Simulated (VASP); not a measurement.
# CsLuS2 (R-3m) in VASP: single point with PBEsol

Aim: the single point of CsLuS2 with PBEsol.

All numbers are computed with VASP 6.6.1; they aren't measurements. Logs are shortened: lines on timing, memory, paths and dates and some standing lists are left out, and cuts for length are marked.

## 1. The cell of the first run

The structure is trigonal, space group R-3m (No. 166). Conventional cell: a = 3.988 Å, b = 3.988 Å, c = 24.135 Å, α = 90.00°, β = 90.00°, γ = 120.00°. Cs (site symmetry -3m) has 6 S at 3.47 Å and 6 Cs at 3.99 Å and 6 Lu at 4.63 Å within 4.7 Å. Within 3.6 Å of Lu (site symmetry -3m) lie 6 S at 2.71 Å. Within 3.7 Å of S (site symmetry 3m) lie 3 Lu at 2.71 Å and 3 Cs at 3.47 Å and 3 S at 3.67 Å.

## 2. Single point, PBEsol

INCAR

```
  PREC = Accurate
  ENCUT = 600
  EDIFF = 1E-6
  ISMEAR = 0
  SIGMA = 0.01
  LREAL = F
  LASPH = T
  NELM = 120
  ALGO = Normal
  ISIF = 2
  LWAVE = F
  LCHARG = T
  GGA = PS
  LELF = T
  LVHAR = T
  NBANDS = 31
  GGA_COMPAT = F
```

KPOINTS

```
regular mesh
0
Gamma
  5 5 5
```

POSCAR

```
CsLuS2
1.0
    1.9940200000      1.1512500000      8.0451300000
   -1.9940200000      1.1512500000      8.0451300000
    0.0000000000     -2.3024900000      8.0451300000
Cs Lu S
1 1 2
Direct
    0.0000000000      0.0000000000      0.0000000000
    0.5000000000      0.5000000000      0.5000000000
    0.7740800000      0.7740800000      0.7740800000
    0.2259200000      0.2259200000      0.2259200000
```

Potentials or basis: VASP PAW PBE potentials, release 64 (Cs_sv, Lu, S).

Started as:

```console
$ cat potpaw_PBE.64/Cs_sv/POTCAR potpaw_PBE.64/Lu/POTCAR potpaw_PBE.64/S/POTCAR > POTCAR
$ mpirun -np 1 vasp_std > vasp.out
```

OUTCAR:

```text
PREC = Accurate
   ENCUT = 600
   EDIFF = 1E-6
   ISMEAR = 0
   LREAL = F
   LASPH = T
   NELM = 120
   ISIF = 2
   GGA = PS

 ion  position               nearest neighbor table
   1  0.000  0.000  0.000-
   2  0.500  0.500  0.500-   4 2.71   3 2.71   4 2.71   4 2.71   3 2.71   3 2.71
   3  0.774  0.774  0.774-   2 2.71   2 2.71   2 2.71
   4  0.226  0.226  0.226-   2 2.71   2 2.71   2 2.71

  LATTYP: Found a trigonal (rhomboedric) cell.
 ALAT       =     8.3681305582
 COS(alpha) =     0.8864382384

  Lattice vectors:

 A1 = (   1.9940200000,   1.1512500000,   8.0451300000)
 A2 = (  -1.9940200000,   1.1512500000,   8.0451300000)
 A3 = (   0.0000000000,  -2.3024900000,   8.0451300000)

Analysis of symmetry for initial positions (statically):
=====================================================================
 Subroutine PRICEL returns:
 Original cell was already a primitive cell.

 Routine SETGRP: Setting up the symmetry group for a
 trigonal (rhombohedral) supercell.

 Subroutine GETGRP returns: Found 12 space group operations
 (whereof 12 operations were pure point group operations)
 out of a pool of 12 trial point group operations.

The static configuration has the point symmetry D_3d.

Analysis of symmetry for dynamics (positions and initial velocities):
=====================================================================
 Subroutine PRICEL returns:
 Original cell was already a primitive cell.

 Routine SETGRP: Setting up the symmetry group for a
 trigonal (rhombohedral) supercell.

 Subroutine GETGRP returns: Found 12 space group operations
 (whereof 12 operations were pure point group operations)
 out of a pool of 12 trial point group operations.

The dynamic configuration has the point symmetry D_3d.

 Subroutine INISYM returns: Found 12 space group operations
 (whereof 12 operations are pure point group operations),
 and found     1 'primitive' translations

----------------------------------------------------------------------------------------

                                     Primitive cell

  volume of cell :     110.8108

  direct lattice vectors                    reciprocal lattice vectors
     1.994020000  1.151250000  8.045130000     0.250749742  0.144770597  0.041432873
    -1.994020000  1.151250000  8.045130000    -0.250749742  0.144770597  0.041432873
     0.000000000 -2.302490000  8.045130000     0.000000000 -0.289541193  0.041433053

  length of vectors
     8.368130558  8.368130558  8.368128639     0.292490413  0.292490413  0.292490684

  position of ions in fractional coordinates (direct lattice)
     0.000000000  0.000000000  0.000000000
     0.500000000  0.500000000  0.500000000
     0.774080000  0.774080000  0.774080000
     0.225920000  0.225920000  0.225920000

  ion indices of the primitive-cell ions
   primitive index   ion index
                 1           1
                 2           2
                 3           3
                 4           4

----------------------------------------------------------------------------------------

 KPOINTS: regular mesh

Automatic generation of k-mesh.
 Grid dimensions read from file:
 generate k-points for:    5    5    5

 Generating k-lattice:

  Cartesian coordinates                     Fractional coordinates (reciprocal lattice)
     0.050149948  0.028954119  0.008286575     0.200000000  0.000000000  0.000000000
    -0.050149948  0.028954119  0.008286575     0.000000000  0.200000000  0.000000000
     0.000000000 -0.057908239  0.008286611     0.000000000  0.000000000  0.200000000

  Length of vectors
     0.058498083  0.058498083  0.058498137

  Shift w.r.t. Gamma in fractional coordinates (k-lattice)
     0.000000000  0.000000000  0.000000000

 Subroutine IBZKPT returns following result:
 ===========================================

 Found     19 irreducible k-points:

 Following reciprocal coordinates:
            Coordinates               Weight
  0.000000  0.000000  0.000000      1.000000
  0.200000 -0.000000 -0.000000      6.000000
  0.400000 -0.000000 -0.000000      6.000000
  0.200000  0.200000 -0.000000      6.000000
  0.400000  0.200000 -0.000000     12.000000
 -0.400000  0.200000  0.000000     12.000000
[... 11 lines left out ...]
  0.400000  0.400000  0.400000      2.000000
 -0.400000  0.400000  0.400000      6.000000
   k-points           NKPTS =     19   k-points in BZ     NKDIM =     19   number of bands    NBANDS=     31
   number of dos      NEDOS =    301   number of ions     NIONS =      4
   total plane-waves  NPLWV = 343000
   dimension x,y,z NGX =    70 NGY =   70 NGZ =   70
   dimension x,y,z NGXF=   140 NGYF=  140 NGZF=  140
   ions per type =               1   1   2
   NGX,Y,Z   is equivalent  to a cutoff of  13.91, 13.91, 13.91 a.u.
   NGXF,Y,Z  is equivalent  to a cutoff of  27.81, 27.81, 27.81 a.u.
 SYSTEM =  unknown system
   PREC   = accura    normal or accurate (medium, high low for compatibility)
   ISTART =      0    job   : 0-new  1-cont  2-samecut
   ICHARG =      2    charge: 1-file 2-atom 10-const
   ISPIN  =      1    spin polarized calculation?
   LNONCOLLINEAR =      F non collinear calculations
   LSORBIT =      F    spin-orbit coupling
   LASPH  =      T    aspherical Exc in radial PAW
   ENCUT  =  600.0 eV  44.10 Ry    6.64 a.u.  16.71 16.71 16.71*2*pi/ulx,y,z
   NELM   =    120;   NELMIN=  2; NELMDL= -5     # of ELM steps
   EDIFF  = 0.1E-05   stopping-criterion for ELM
   LREAL  =      F    real-space projection
   EDIFFG = 0.1E-04   stopping-criterion for IOM
   NSW    =      0    number of steps for IOM
   IBRION =     -1    ionic relax: 0-MD 1-quasi-New 2-CG
   NFREE  =      0    steps in history (QN), initial steepest desc. (CG)
   ISIF   =      2    stress and relaxation
   ISYM   =      2    0-nonsym 1-usesym 2-fastsym
   POTIM  = 0.5000    time-step for ionic-motion
   TEBEG  =    0.0;   TEEND  =   0.0 temperature during run
   PSTRESS=    0.0 pullay stress
   NELECT =      46.0000    total number of electrons
   NUPDOWN=      -1.0000    fix difference up-down
   EMIN   =  10.00;   EMAX   =-10.00  energy-range for DOS
   EFERMI =   0.00;   METHOD = LEGACY
   ISMEAR =     0;   SIGMA  =   0.01  broadening in eV -4-tet -1-fermi 0-gaus
   EFERMI_NEDOS =   21; number of points for ismear=-14 and -15
   IALGO  =     38    algorithm
   IMIX   =      4    mixing-type and parameters
     AMIX     =   0.40;   BMIX     =  1.00
     AMIX_MAG =   1.60;   BMIX_MAG =  1.00
  volume/ion in A,a.u.               =      27.70       186.95
  Fermi-wavevector in a.u.,A,eV,Ry     =   1.221237  2.307804 20.292006  1.491420
  Thomas-Fermi vector in A             =   2.356427
   LORBIT       =      0    0 simple, 1 ext, 2 COOP (PROOUT), +10 PAW based schemes
   GGA     = PS    functional components
   LHFCALC =     F    Hartree Fock is set to
   AEXX    =    0.0000 exact exchange contribution
   IVDW    =     0    specifies the selected vdW correction
   LEPSILON=     F    determine dielectric tensor
   LRPA    =     F    only Hartree local field effects (RPA)
 non-spin polarized calculation
 Gauss-broadening in eV      SIGMA  =   0.01
  energy-cutoff  :      600.00
  volume of cell :      110.81
 maximum number of plane-waves:      3714
 NGX is ok and might be reduce to    70
   NGX = 33   NGY = 33   NGZ = 33

 number of electron      46.0000005 magnetization

 Free energy of the ion-electron system (eV)
  ---------------------------------------------------
  ext. energy  EPLUGINS =         0.00000000
  ---------------------------------------------------
  free energy    TOTEN  =       -21.96706608 eV

  energy without entropy =      -21.96706608  energy(sigma->0) =      -21.96706608

 E-fermi :   2.3210     XC(G=0):  -9.5617

 val. band max:        2.2301549508   @ k =   0.0000   0.0000   0.0000
 cond. band min:       4.2393733882   @ k =  -0.4000  -0.4000   0.2000
 fundamental gap:      2.0092184374
 Fermi energy:         2.3209814090

 k-point     1 :       0.0000    0.0000    0.0000
  band No.  band energies     occupation
      1     -52.7559      2.00000
      2     -23.4904      2.00000
      3     -23.3753      2.00000
      4     -23.3752      2.00000
      5     -19.1667      2.00000
      6      -9.4700      2.00000
[... 23 lines left out ...]
     30       7.6188      0.00000
     31       7.9305      0.00000

 k-point     2 :       0.2000   -0.0000   -0.0000
  band No.  band energies     occupation
      1     -52.7549      2.00000
      2     -23.4819      2.00000
      3     -23.4174      2.00000
      4     -23.3844      2.00000
      5     -19.0956      2.00000
      6      -9.2244      2.00000
[... 23 lines left out ...]
     30       8.0225      0.00000
     31       8.5160      0.00000

 k-point     3 :       0.4000   -0.0000   -0.0000
  band No.  band energies     occupation
      1     -52.7534      2.00000
      2     -23.4857      2.00000
      3     -23.4667      2.00000
      4     -23.3992      2.00000
      5     -18.9761      2.00000
      6      -8.8706      2.00000
[... 23 lines left out ...]
     30       8.9796      0.00000
     31       9.3492      0.00000

 k-point     4 :       0.2000    0.2000   -0.0000
  band No.  band energies     occupation
      1     -52.7549      2.00000
      2     -23.4819      2.00000
      3     -23.4174      2.00000
      4     -23.3844      2.00000
      5     -19.0956      2.00000
      6      -9.2512      2.00000
[... 23 lines left out ...]
     30       8.3621      0.00000
     31       8.4755      0.00000

 k-point     5 :       0.4000    0.2000   -0.0000
  band No.  band energies     occupation
      1     -52.7537      2.00000
      2     -23.4708      2.00000
      3     -23.4606      2.00000
      4     -23.4075      2.00000
      5     -18.9996      2.00000
      6      -8.8954      2.00000
[... 23 lines left out ...]
     30       8.1311      0.00000
     31       8.7664      0.00000
[... 372 lines left out ...]
     30       8.6677      0.00000
     31       8.9775      0.00000

 k-point    17 :      -0.4000   -0.4000    0.2000
  band No.  band energies     occupation
      1     -52.7534      2.00000
      2     -23.4857      2.00000
      3     -23.4667      2.00000
      4     -23.3992      2.00000
      5     -18.9761      2.00000
      6      -8.8076      2.00000
[... 23 lines left out ...]
     30       8.4423      0.00000
     31       8.8584      0.00000

 k-point    18 :       0.4000    0.4000    0.4000
  band No.  band energies     occupation
      1     -52.7559      2.00000
      2     -23.4905      2.00000
      3     -23.3753      2.00000
      4     -23.3752      2.00000
      5     -19.1663      2.00000
      6      -9.6057      2.00000
[... 23 lines left out ...]
     30       7.8444      0.00000
     31       8.4318      0.00000

 k-point    19 :      -0.4000    0.4000    0.4000
  band No.  band energies     occupation
      1     -52.7549      2.00000
      2     -23.4820      2.00000
      3     -23.4173      2.00000
      4     -23.3844      2.00000
      5     -19.0954      2.00000
      6      -9.3248      2.00000
[... 23 lines left out ...]
     30       8.0298      0.00000
     31       8.0855      0.00000

------------------------ aborting loop because EDIFF is reached ----------------------------------------

  FORCE on cell =-STRESS in cart. coord.  units (eV):
  Direction    XX          YY          ZZ          XY          YZ          ZX
  --------------------------------------------------------------------------------------
  -------------------------------------------------------------------------------------
  Total       -0.7083482     -0.7083466     -1.2283757      0.0000000     -0.0000005      0.0000000
  in kB      -10.2417736    -10.2417502    -17.7606795      0.0000000     -0.0000074      0.0000000
  external PRESSURE =     -12.7480678 kB  Pullay stress =       0.0000000 kB

 VOLUME and BASIS-vectors are now :
 -----------------------------------------------------------------------------
  energy-cutoff  :      600.00
  volume of cell :      110.81
      direct lattice vectors                 reciprocal lattice vectors
     1.994020000  1.151250000  8.045130000     0.250749742  0.144770597  0.041432873
    -1.994020000  1.151250000  8.045130000    -0.250749742  0.144770597  0.041432873
     0.000000000 -2.302490000  8.045130000     0.000000000 -0.289541193  0.041433053

 POSITION                                       TOTAL-FORCE (eV/Angst)
 -----------------------------------------------------------------------------------
      0.00000      0.00000      0.00000         0.000000      0.000000     -0.000000
      0.00000      0.00001     12.06770        -0.000000      0.000000     -0.000000
      0.00000      0.00001     18.68272         0.000000     -0.000000     -0.067397
      0.00000      0.00000      5.45267         0.000000      0.000000      0.067397
 -----------------------------------------------------------------------------------
    total drift:                                0.000000     -0.000000     -0.000000

  FREE ENERGIE OF THE ION-ELECTRON SYSTEM (eV)
  ---------------------------------------------------
  free  energy   TOTEN  =       -21.9670660841 eV

  energy  without entropy=      -21.9670660841  energy(sigma->0) =      -21.96706608
```

Run time: 6.8 min. Hardware: 1 thread of Intel Xeon (Emerald Rapids), shared host; peak memory 0.68 GiB.

Results:

| Item | Value |
| --- | --- |
| Free energy | -21.9671 eV |
| Pressure | -1.3 GPa |
| Largest force | 0.067 eV/Å |
| Band gap on the k mesh | 2.01 eV (least direct gap 2.58 eV) |

Forces in eV/Å, atoms in the order of the input:
```
Cs   0.000  0.000  0.000
Lu   0.000  0.000  0.000
S    0.000  0.000 -0.067
S    0.000  0.000  0.067
```

Stress tensor (GPa, compression positive):
```
-1.02  0.00  0.00
 0.00 -1.02  0.00
 0.00  0.00 -1.78
```

Caveat: the PAW data sets were made with another functional, which shifts forces and pressure a little; spin-orbit coupling is left out, which moves the levels of the heavy elements. A k mesh can miss the band edges.
